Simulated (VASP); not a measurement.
**CeC: equation of state with PBE**

CeC:

```
Ce C
1.0
     0.00000    2.59607    2.59607
     2.59607    0.00000    2.59607
     2.59607    2.59607    0.00000
Ce C
1 1
Cartesian
  0.0000 0.0000 0.0000
  2.5961 2.5961 2.5961
```

The cell comes from a database or a generator and needn't be the stable form of this composition.

| Quantity | Value |
| --- | --- |
| Program | VASP 6.6.1 |
| Task | equation of state |
| Functional | PBE |
| Potentials or basis | VASP PAW PBE potentials, release 64 (Ce, C) |
| Cutoff | 520 eV |
| k mesh | 9 × 9 × 9 |
| Occupations | fermi-dirac, width 0.05 eV |
| Spin | collinear spin, ferromagnetic start |
| Starting moments | [1.0, 0.0] μB |
| Further INCAR settings | ALGO = Normal; EDIFF = 1e-07; NBANDS = 19 |

```yaml
Equilibrium_volume: 17.49 Å³/atom
Bulk_modulus: 113 GPa
Pressure_derivative_of_the_bulk_modulus: 4.4
```

Energy against volume, from the lowest point:
```
volume (Å³/atom)  energy (meV/atom)
          16.447              24.64
          16.797              10.51
          17.146               2.52
          17.496               0.00
          17.846               2.45
          18.196               9.27
          18.546              20.09
```

All runs of the series together: 6.7 min on 1 thread of AMD EPYC 9R45 (Zen 5), on a shared host.

Caveat: the magnetic or orbital state may not be the lowest; without U or exact exchange the f levels are misplaced, which can close gaps and shift moments and volumes. The state reached can hang on the start; a lower one may exist.
